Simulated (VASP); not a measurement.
# Si (I4_1/amd) in VASP: notebook, part 3 of 3

VASP 6.6.1. Earlier steps stand in the parts before.

### Step 6. Relaxation of shape and atoms at fixed volume, PBEsol (10.20 Å³/atom)

This run uses another cell than the first one, of 10.20 Å³/atom.

INCAR

```
SYSTEM = Si
PREC = Accurate
ENCUT = 600
EDIFF = 1E-7
ISMEAR = 0
SIGMA = 0.05
LREAL = .FALSE.
LASPH = .TRUE.
NELM = 100
ALGO = Normal
ISIF = 4
LWAVE = .FALSE.
LCHARG = .FALSE.
GGA = PS
IBRION = 2
NSW = 60
EDIFFG = -0.01
```

KPOINTS

```
regular mesh
0
G
  22 22 22
  0 0 0
```

POSCAR

```
Si
1.0
   -2.1199784427      2.1199784427      1.1352974209
    2.1199784427     -2.1199784427      1.1352974209
    2.1199784427      2.1199784427     -1.1352974209
Si
2
Direct
    0.2500000000      0.7500000000      0.5000000000
    0.5000000000      0.5000000000      0.0000000000
```

Potentials or basis: VASP PAW PBE potentials, release 64 (Si).

The run is started by

```sh
cat potpaw_PBE.64/Si/POTCAR > POTCAR
mpirun -np 1 vasp_std > vasp.out
```

OUTCAR:

```text
SYSTEM = Si
   PREC = Accurate
   ENCUT = 600
   EDIFF = 1E-7
   ISMEAR = 0
   LREAL = .FALSE.
   LASPH = .TRUE.
   NELM = 100
   ISIF = 4
   GGA = PS
   IBRION = 2
   NSW = 60
   EDIFFG = -0.01

 ion  position               nearest neighbor table
   1  0.250  0.750  0.500-   2 2.19   2 2.19   2 2.19   2 2.19   2 2.72   2 2.72   2 2.72   2 2.72

   2  0.500  0.500  0.000-   1 2.19   1 2.19   1 2.19   1 2.19   1 2.72   1 2.72   1 2.72   1 2.72

  LATTYP: Found a body centered tetragonal cell.
 ALAT       =     4.2399568854
 C/A-ratio  =     0.5355230969

  Lattice vectors:

 A1 = (  -2.1199784427,   2.1199784427,   1.1352974209)
 A2 = (   2.1199784427,  -2.1199784427,   1.1352974209)
 A3 = (   2.1199784427,   2.1199784427,  -1.1352974209)

Analysis of symmetry for initial positions (statically):
=====================================================================
 Subroutine PRICEL returns:
 Original cell was already a primitive cell.

 Routine SETGRP: Setting up the symmetry group for a
 body centered tetragonal supercell.

 Subroutine GETGRP returns: Found 16 space group operations
 (whereof  8 operations were pure point group operations)
 out of a pool of 16 trial point group operations.

The static configuration has the point symmetry D_2d.
 The point group associated with its full space group is D_4h.

Analysis of symmetry for dynamics (positions and initial velocities):
=====================================================================
 Subroutine PRICEL returns:
 Original cell was already a primitive cell.

 Routine SETGRP: Setting up the symmetry group for a
 body centered tetragonal supercell.

 Subroutine GETGRP returns: Found 16 space group operations
 (whereof  8 operations were pure point group operations)
 out of a pool of 16 trial point group operations.

The dynamic configuration has the point symmetry D_2d.
 The point group associated with its full space group is D_4h.

 Subroutine INISYM returns: Found 16 space group operations
 (whereof  8 operations are pure point group operations),
 and found     1 'primitive' translations

----------------------------------------------------------------------------------------

                                     Primitive cell

  volume of cell :      20.4095

  direct lattice vectors                    reciprocal lattice vectors
    -2.119978443  2.119978443  1.135297421     0.000000000  0.235851455  0.440413226
     2.119978443 -2.119978443  1.135297421     0.235851455  0.000000000  0.440413226
     2.119978443  2.119978443 -1.135297421     0.235851455  0.235851455  0.000000000

  length of vectors
     3.205856739  3.205856739  3.205856739     0.499589550  0.499589550  0.333544326

  position of ions in fractional coordinates (direct lattice)
     0.250000000  0.750000000  0.500000000
     0.500000000  0.500000000  0.000000000

[... 56 lines left out ...]
 -0.454545  0.045455 -0.000000     16.000000
 [... further k-points ...]
   k-points           NKPTS =    834   k-points in BZ     NKDIM =    834   number of bands    NBANDS=      8
   number of dos      NEDOS =    301   number of ions     NIONS =      2
   total plane-waves  NPLWV =  21952
   dimension x,y,z NGX =    28 NGY =   28 NGZ =   28
   dimension x,y,z NGXF=    56 NGYF=   56 NGZF=   56
   ions per type =               2
   NGX,Y,Z   is equivalent  to a cutoff of  14.52, 14.52, 14.52 a.u.
   NGXF,Y,Z  is equivalent  to a cutoff of  29.04, 29.04, 29.04 a.u.
 SYSTEM =  Si
   PREC   = accura    normal or accurate (medium, high low for compatibility)
   ISTART =      0    job   : 0-new  1-cont  2-samecut
   ICHARG =      2    charge: 1-file 2-atom 10-const
   ISPIN  =      1    spin polarized calculation?
   LNONCOLLINEAR =      F non collinear calculations
   LSORBIT =      F    spin-orbit coupling
   LASPH  =      T    aspherical Exc in radial PAW
   ENCUT  =  600.0 eV  44.10 Ry    6.64 a.u.   6.40  6.40  6.40*2*pi/ulx,y,z
   NELM   =    100;   NELMIN=  2; NELMDL= -5     # of ELM steps
   EDIFF  = 0.1E-06   stopping-criterion for ELM
   LREAL  =      F    real-space projection
   EDIFFG = -.1E-01   stopping-criterion for IOM
   NSW    =     60    number of steps for IOM
   IBRION =      2    ionic relax: 0-MD 1-quasi-New 2-CG
   NFREE  =      1    steps in history (QN), initial steepest desc. (CG)
   ISIF   =      4    stress and relaxation
   ISYM   =      2    0-nonsym 1-usesym 2-fastsym
   POTIM  = 0.5000    time-step for ionic-motion
   TEBEG  =    0.0;   TEEND  =   0.0 temperature during run
   PSTRESS=    0.0 pullay stress
   NELECT =       8.0000    total number of electrons
   NUPDOWN=      -1.0000    fix difference up-down
   EMIN   =  10.00;   EMAX   =-10.00  energy-range for DOS
   EFERMI =   0.00;   METHOD = LEGACY
   ISMEAR =     0;   SIGMA  =   0.05  broadening in eV -4-tet -1-fermi 0-gaus
   EFERMI_NEDOS =   21; number of points for ismear=-14 and -15
   IALGO  =     38    algorithm
   IMIX   =      4    mixing-type and parameters
     AMIX     =   0.40;   BMIX     =  1.00
     AMIX_MAG =   1.60;   BMIX_MAG =  1.00
  volume/ion in A,a.u.               =      10.20        68.87
  Fermi-wavevector in a.u.,A,eV,Ry     =   1.198103  2.264085 19.530478  1.435450
  Thomas-Fermi vector in A             =   2.334000
   LORBIT       =      0    0 simple, 1 ext, 2 COOP (PROOUT), +10 PAW based schemes
   GGA     = PS    functional components
   LHFCALC =     F    Hartree Fock is set to
   AEXX    =    0.0000 exact exchange contribution
   IVDW    =     0    specifies the selected vdW correction
   LEPSILON=     F    determine dielectric tensor
   LRPA    =     F    only Hartree local field effects (RPA)
 conjugate gradient relaxation of ions
 non-spin polarized calculation
 Gauss-broadening in eV      SIGMA  =   0.05
  energy-cutoff  :      600.00
  volume of cell :       20.41
 maximum number of plane-waves:       703
 NGX is ok and might be reduce to    28
   NGX = 13   NGY = 13   NGZ = 13

--------------------------------------- Ionic step        1  -------------------------------------------

 number of electron       8.0000000 magnetization

 Free energy of the ion-electron system (eV)
  ---------------------------------------------------
  ext. energy  EPLUGINS =         0.00000000
  ---------------------------------------------------
  free energy    TOTEN  =        -8.93530095 eV

  energy without entropy =       -8.93453008  energy(sigma->0) =       -8.93491552

------------------------ aborting loop because EDIFF is reached ----------------------------------------

  FORCE on cell =-STRESS in cart. coord.  units (eV):
  Direction    XX          YY          ZZ          XY          YZ          ZX
  --------------------------------------------------------------------------------------
  -------------------------------------------------------------------------------------
  Total       12.8698441     12.8698441     12.6965187      0.0000000      0.0000000      0.0000000
  in kB     1010.3022891   1010.3022891    996.6959824      0.0000000      0.0000000      0.0000000
  external PRESSURE =    1005.7668535 kB  Pullay stress =       0.0000000 kB
[... 59 lines left out ...]
--------------------------------------- Ionic step        3  -------------------------------------------

 number of electron       8.0000000 magnetization

 Free energy of the ion-electron system (eV)
  ---------------------------------------------------
  ext. energy  EPLUGINS =         0.00000000
  ---------------------------------------------------
  free energy    TOTEN  =        -8.93539432 eV

  energy without entropy =       -8.93461556  energy(sigma->0) =       -8.93500494

 E-fermi :  15.0263     XC(G=0): -12.6506

 val. band max:       15.0256458657   @ k =  -0.1364  -0.2727   0.0909
 cond. band min:      15.0316683244   @ k =  -0.0455   0.0909   0.0455
 fundamental gap:      0.0060224587
 Fermi energy:        15.0262645760

 k-point     1 :       0.0000    0.0000    0.0000
  band No.  band energies     occupation
      1      -2.7145      2.00000
      2      11.4217      2.00000
      3      11.4217      2.00000
      4      13.8168      2.00000
      5      14.3844      2.00000
      6      23.4562      0.00000
      7      26.0924      0.00000
      8      27.4263      0.00000
[... 243 lines left out ...]
 k-point    24 :      -0.4545    0.0455   -0.0000
  band No.  band energies     occupation
      1       3.5418      2.00000
      2       9.0319      2.00000
      3      10.9700      2.00000
      4      12.1412      2.00000
      5      15.2900      0.00000
      6      16.4750      0.00000
      7      20.4097      0.00000
      8      22.6582      0.00000

 [... further k-points ...]

------------------------ aborting loop because EDIFF is reached ----------------------------------------

  FORCE on cell =-STRESS in cart. coord.  units (eV):
  Direction    XX          YY          ZZ          XY          YZ          ZX
  --------------------------------------------------------------------------------------
  -------------------------------------------------------------------------------------
  Total       12.8099713     12.8099713     12.8085158      0.0000000     -0.0000000      0.0000000
  in kB     1005.6021819   1005.6021819   1005.4879265      0.0000000     -0.0000000      0.0000000
  external PRESSURE =    1005.5640967 kB  Pullay stress =       0.0000000 kB
[... 17 lines left out ...]
  FREE ENERGIE OF THE ION-ELECTRON SYSTEM (eV)
  ---------------------------------------------------
  free  energy   TOTEN  =        -8.9353943241 eV

  energy  without entropy=       -8.9346155638  energy(sigma->0) =       -8.93500494

 reached required accuracy - stopping structural energy minimisation
```

CONTCAR:

```text
Si
   1.00000000000000
    -2.1211200662790857    2.1211200662790857    1.1340756762768687
     2.1211200662790857   -2.1211200662790857    1.1340756762768687
     2.1211200662790857    2.1211200662790857   -1.1340756762768687
  Si
     2
Direct
     0.2500000000000000    0.7500000000000000    0.5000000000000000
     0.5000000000000000    0.5000000000000000    0.0000000000000000

  0.00000000E+00  0.00000000E+00  0.00000000E+00
  0.00000000E+00  0.00000000E+00  0.00000000E+00
```

Run time: 8.2 min. Hardware: 1 thread of Intel Xeon 8259CL, shared host; peak memory 0.27 GiB.

What came out:

```yaml
Free_energy: -8.9354 eV
Energy_gained_by_relaxing: 0.0 meV/atom
Ionic_steps: 3
Pressure_after_relaxing: 100.6 GPa
Band_gap_on_the_k_mesh: zero (bands 4 and 5 overlap by 8.70 eV)
```

Final structure:
```cif
data_structure
_symmetry_space_group_name_H-M 'P 1'
_symmetry_Int_Tables_number 1
_cell_length_a 3.2069
_cell_length_b 3.2069
_cell_length_c 3.2069
_cell_angle_alpha 97.184
_cell_angle_beta 97.184
_cell_angle_gamma 138.581
_cell_volume 20.41
loop_
_atom_site_label
_atom_site_type_symbol
_atom_site_fract_x
_atom_site_fract_y
_atom_site_fract_z
_atom_site_occupancy
Si1 Si 0.25000 0.75000 0.50000 1
Si2 Si 0.50000 0.50000 0.00000 1
```

Caveat: the PAW data sets were made with another functional, which shifts forces and pressure a little.

### Step 7. Relaxation of shape and atoms at fixed volume, PBEsol (13.81 Å³/atom)

This run uses another cell than the first one, of 13.81 Å³/atom.

INCAR

```
  ALGO = Normal
  EDIFF = 1E-6
  EDIFFG = -0.01
  ENCUT = 600
  GGA = PS
  IBRION = 2
  ISIF = 4
  ISMEAR = 0
  LASPH = True
  LCHARG = False
  LREAL = False
  LWAVE = False
  NELM = 100
  NSW = 60
  PREC = Accurate
  SIGMA = 0.05
```

KPOINTS

```
k-points
0
Gamma
  20 20 20
```

POSCAR

```
Si
1.0
   -2.3264112992      2.3264112992      1.2754941126
    2.3264112992     -2.3264112992      1.2754941126
    2.3264112992      2.3264112992     -1.2754941126
Si
2
Direct
    0.2500000000      0.7500000000      0.5000000000
    0.5000000000      0.5000000000      0.0000000000
```

Potentials or basis: VASP PAW PBE potentials, release 64 (Si).

The run is started by

```sh
cat potpaw_PBE.64/Si/POTCAR > POTCAR
mpirun -np 1 vasp_std > vasp.out
```

OUTCAR:

```text
EDIFF = 1E-6
   EDIFFG = -0.01
   ENCUT = 600
   GGA = PS
   IBRION = 2
   ISIF = 4
   ISMEAR = 0
   LASPH = True
   LREAL = False
   NELM = 100
   NSW = 60
   PREC = Accurate

 ion  position               nearest neighbor table
   1  0.250  0.750  0.500-   2 2.41   2 2.41   2 2.41   2 2.41   2 3.01   2 3.01   2 3.01   2 3.01

   2  0.500  0.500  0.000-   1 2.41   1 2.41   1 2.41   1 2.41   1 3.01   1 3.01   1 3.01   1 3.01

  LATTYP: Found a body centered tetragonal cell.
 ALAT       =     4.6528225984
 C/A-ratio  =     0.5482668147

  Lattice vectors:

 A1 = (  -2.3264112992,   2.3264112992,   1.2754941126)
 A2 = (   2.3264112992,  -2.3264112992,   1.2754941126)
 A3 = (   2.3264112992,   2.3264112992,  -1.2754941126)

Analysis of symmetry for initial positions (statically):
=====================================================================
 Subroutine PRICEL returns:
 Original cell was already a primitive cell.

 Routine SETGRP: Setting up the symmetry group for a
 body centered tetragonal supercell.

 Subroutine GETGRP returns: Found 16 space group operations
 (whereof  8 operations were pure point group operations)
 out of a pool of 16 trial point group operations.

The static configuration has the point symmetry D_2d.
 The point group associated with its full space group is D_4h.

Analysis of symmetry for dynamics (positions and initial velocities):
=====================================================================
 Subroutine PRICEL returns:
 Original cell was already a primitive cell.

 Routine SETGRP: Setting up the symmetry group for a
 body centered tetragonal supercell.

 Subroutine GETGRP returns: Found 16 space group operations
 (whereof  8 operations were pure point group operations)
 out of a pool of 16 trial point group operations.

The dynamic configuration has the point symmetry D_2d.
 The point group associated with its full space group is D_4h.
[... 173 lines left out ...]
 -----------------------------------------------------------------------------------
    total drift:                                0.000000      0.000000      0.000000

  FREE ENERGIE OF THE ION-ELECTRON SYSTEM (eV)
  ---------------------------------------------------
  free  energy   TOTEN  =       -11.0387857085 eV

  energy  without entropy=      -11.0380197348  energy(sigma->0) =      -11.03840272

--------------------------------------- Ionic step        2  -------------------------------------------

 number of electron       8.0000001 magnetization

 Free energy of the ion-electron system (eV)
  ---------------------------------------------------
  ext. energy  EPLUGINS =         0.00000000
  ---------------------------------------------------
  free energy    TOTEN  =       -11.03900962 eV

  energy without entropy =      -11.03822866  energy(sigma->0) =      -11.03861914

 E-fermi :  10.3931     XC(G=0): -11.3705

 val. band max:       10.3889191569   @ k =  -0.4500   0.0500   0.0000
 cond. band min:      10.4177242891   @ k =   0.4000   0.3000   0.0000
 fundamental gap:      0.0288051321
 Fermi energy:        10.3931237664

 k-point     1 :       0.0000    0.0000    0.0000
  band No.  band energies     occupation
      1      -4.2354      2.00000
      2       7.6377      2.00000
      3       7.6377      2.00000
      4       8.5563      2.00000
      5      11.4520      0.00000
      6      18.3262      0.00000
      7      20.0306      0.00000
      8      20.0306      0.00000
[... 243 lines left out ...]
 k-point    24 :      -0.3500    0.0500    0.0000
  band No.  band energies     occupation
      1      -1.4157      2.00000
      2       6.0267      2.00000
      3       7.5135      2.00000
      4       8.9812      2.00000
      5      12.2352      0.00000
      6      14.3172      0.00000
      7      14.9960      0.00000
      8      15.9149      0.00000

 [... further k-points ...]

------------------------ aborting loop because EDIFF is reached ----------------------------------------

  FORCE on cell =-STRESS in cart. coord.  units (eV):
  Direction    XX          YY          ZZ          XY          YZ          ZX
  --------------------------------------------------------------------------------------
  -------------------------------------------------------------------------------------
  Total        2.0477918      2.0477918      2.0382992      0.0000000     -0.0000000      0.0000000
  in kB      118.8187360    118.8187360    118.2679501      0.0000000     -0.0000000      0.0000000
  external PRESSURE =     118.6351407 kB  Pullay stress =       0.0000000 kB

 VOLUME and BASIS-vectors are now :
 -----------------------------------------------------------------------------
  energy-cutoff  :      600.00
  volume of cell :       27.61
      direct lattice vectors                 reciprocal lattice vectors
    -2.329495184  2.329495184  1.272119241     0.000000000  0.214638778  0.393044916
     2.329495184 -2.329495184  1.272119241     0.214638778  0.000000000  0.393044916
     2.329495184  2.329495184 -1.272119241     0.214638778  0.214638778  0.000000000

 POSITION                                       TOTAL-FORCE (eV/Angst)
 -----------------------------------------------------------------------------------
      2.32950     -0.00000      0.63606        -0.000000      0.000000     -0.000000
      0.00000      0.00000      1.27212         0.000000     -0.000000      0.000000
 -----------------------------------------------------------------------------------
    total drift:                                0.000000      0.000000      0.000000

  FREE ENERGIE OF THE ION-ELECTRON SYSTEM (eV)
  ---------------------------------------------------
  free  energy   TOTEN  =       -11.0390096181 eV

  energy  without entropy=      -11.0382286594  energy(sigma->0) =      -11.03861914

 reached required accuracy - stopping structural energy minimisation
```

Run time: 4.5 min. Hardware: 1 thread of Intel Xeon 8259CL, shared host; peak memory 0.27 GiB.

What came out:

| Item | Value |
| --- | --- |
| Free energy | -11.0390 eV |
| Energy gained by relaxing | 0.1 meV/atom |
| Ionic steps | 2 |
| Pressure after relaxing | 11.9 GPa |
| Band gap on the k mesh | zero (bands 4 and 5 overlap by 7.07 eV) |

Step by step:
| step | energy change (eV) | largest force (eV/Å) | pressure (GPa) | volume (Å³) |
| --- | --- | --- | --- | --- |
| 1 | 0.0000 | 0.0000 | 11.92 | 27.61 |
| 2 | -0.0002 | 0.0000 | 11.86 | 27.61 |

Final structure:
```yaml
crystal:
  lattice:
    - [-2.32950, 2.32950, 1.27212]
    - [2.32950, -2.32950, 1.27212]
    - [2.32950, 2.32950, -1.27212]
  atoms:
    - { symbol: Si, position: [0.25000, 0.75000, 0.50000] }
    - { symbol: Si, position: [0.50000, 0.50000, 0.00000] }
```

Levels at points of the mesh, in eV from the Fermi level:
```tsv
k point	band 1	band 2	band 3	band 4	band 5	band 6	band 7	band 8
(0.00, 0.00, 0.00)	-14.63	-2.76	-2.76	-1.84	1.06	7.93	9.64	9.64
(0.50, 0.00, 0.00)	-7.77	-7.27	-2.31	-1.81	-1.29	0.77	4.91	5.70
(0.50, 0.50, 0.00)	-11.34	-11.34	0.22	0.22	2.59	2.59	9.34	9.34
(0.50, 0.50, 0.50)	-8.67	-8.67	-7.46	-7.46	6.39	6.39	14.17	14.17
```

Caveat: the PAW data sets were made with another functional, which shifts forces and pressure a little.

### Step 8. Overview

| cell | k mesh | gap on the mesh (eV) | pressure (GPa) |
| --- | --- | --- | --- |
| relaxed from a = 3.266 Å, angles 97.2, 97.2, 138.5°, 2 atoms | 22 × 22 × 22 | none | 76.7 |
| relaxed from a = 3.577 Å, angles 97.6, 97.6, 137.5°, 2 atoms | 20 × 20 × 20 | none | 5.4 |
| relaxed from a = 3.322 Å, angles 97.3, 97.3, 138.3°, 2 atoms | 22 × 22 × 22 | none | 57.6 |
| relaxed from a = 3.479 Å, angles 97.5, 97.5, 137.8°, 2 atoms | 20 × 20 × 20 | none | 19.9 |
| relaxed from a = 3.206 Å, angles 97.2, 97.2, 138.5°, 2 atoms | 22 × 22 × 22 | none | 100.6 |
| relaxed from a = 3.529 Å, angles 97.5, 97.5, 137.6°, 2 atoms | 20 × 20 × 20 | none | 11.9 |

Alike in all rows: task relaxation of shape and atoms at fixed volume; level PBEsol; potentials or basis VASP PAW PBE potentials, release 64 (Si); no spin polarisation; cutoff (eV) 600; smearing gaussian 0.05 eV.

Caveats: the PAW data sets were made with another functional, which shifts forces and pressure a little.

Absolute energies hang on the potentials; compare differences alone.
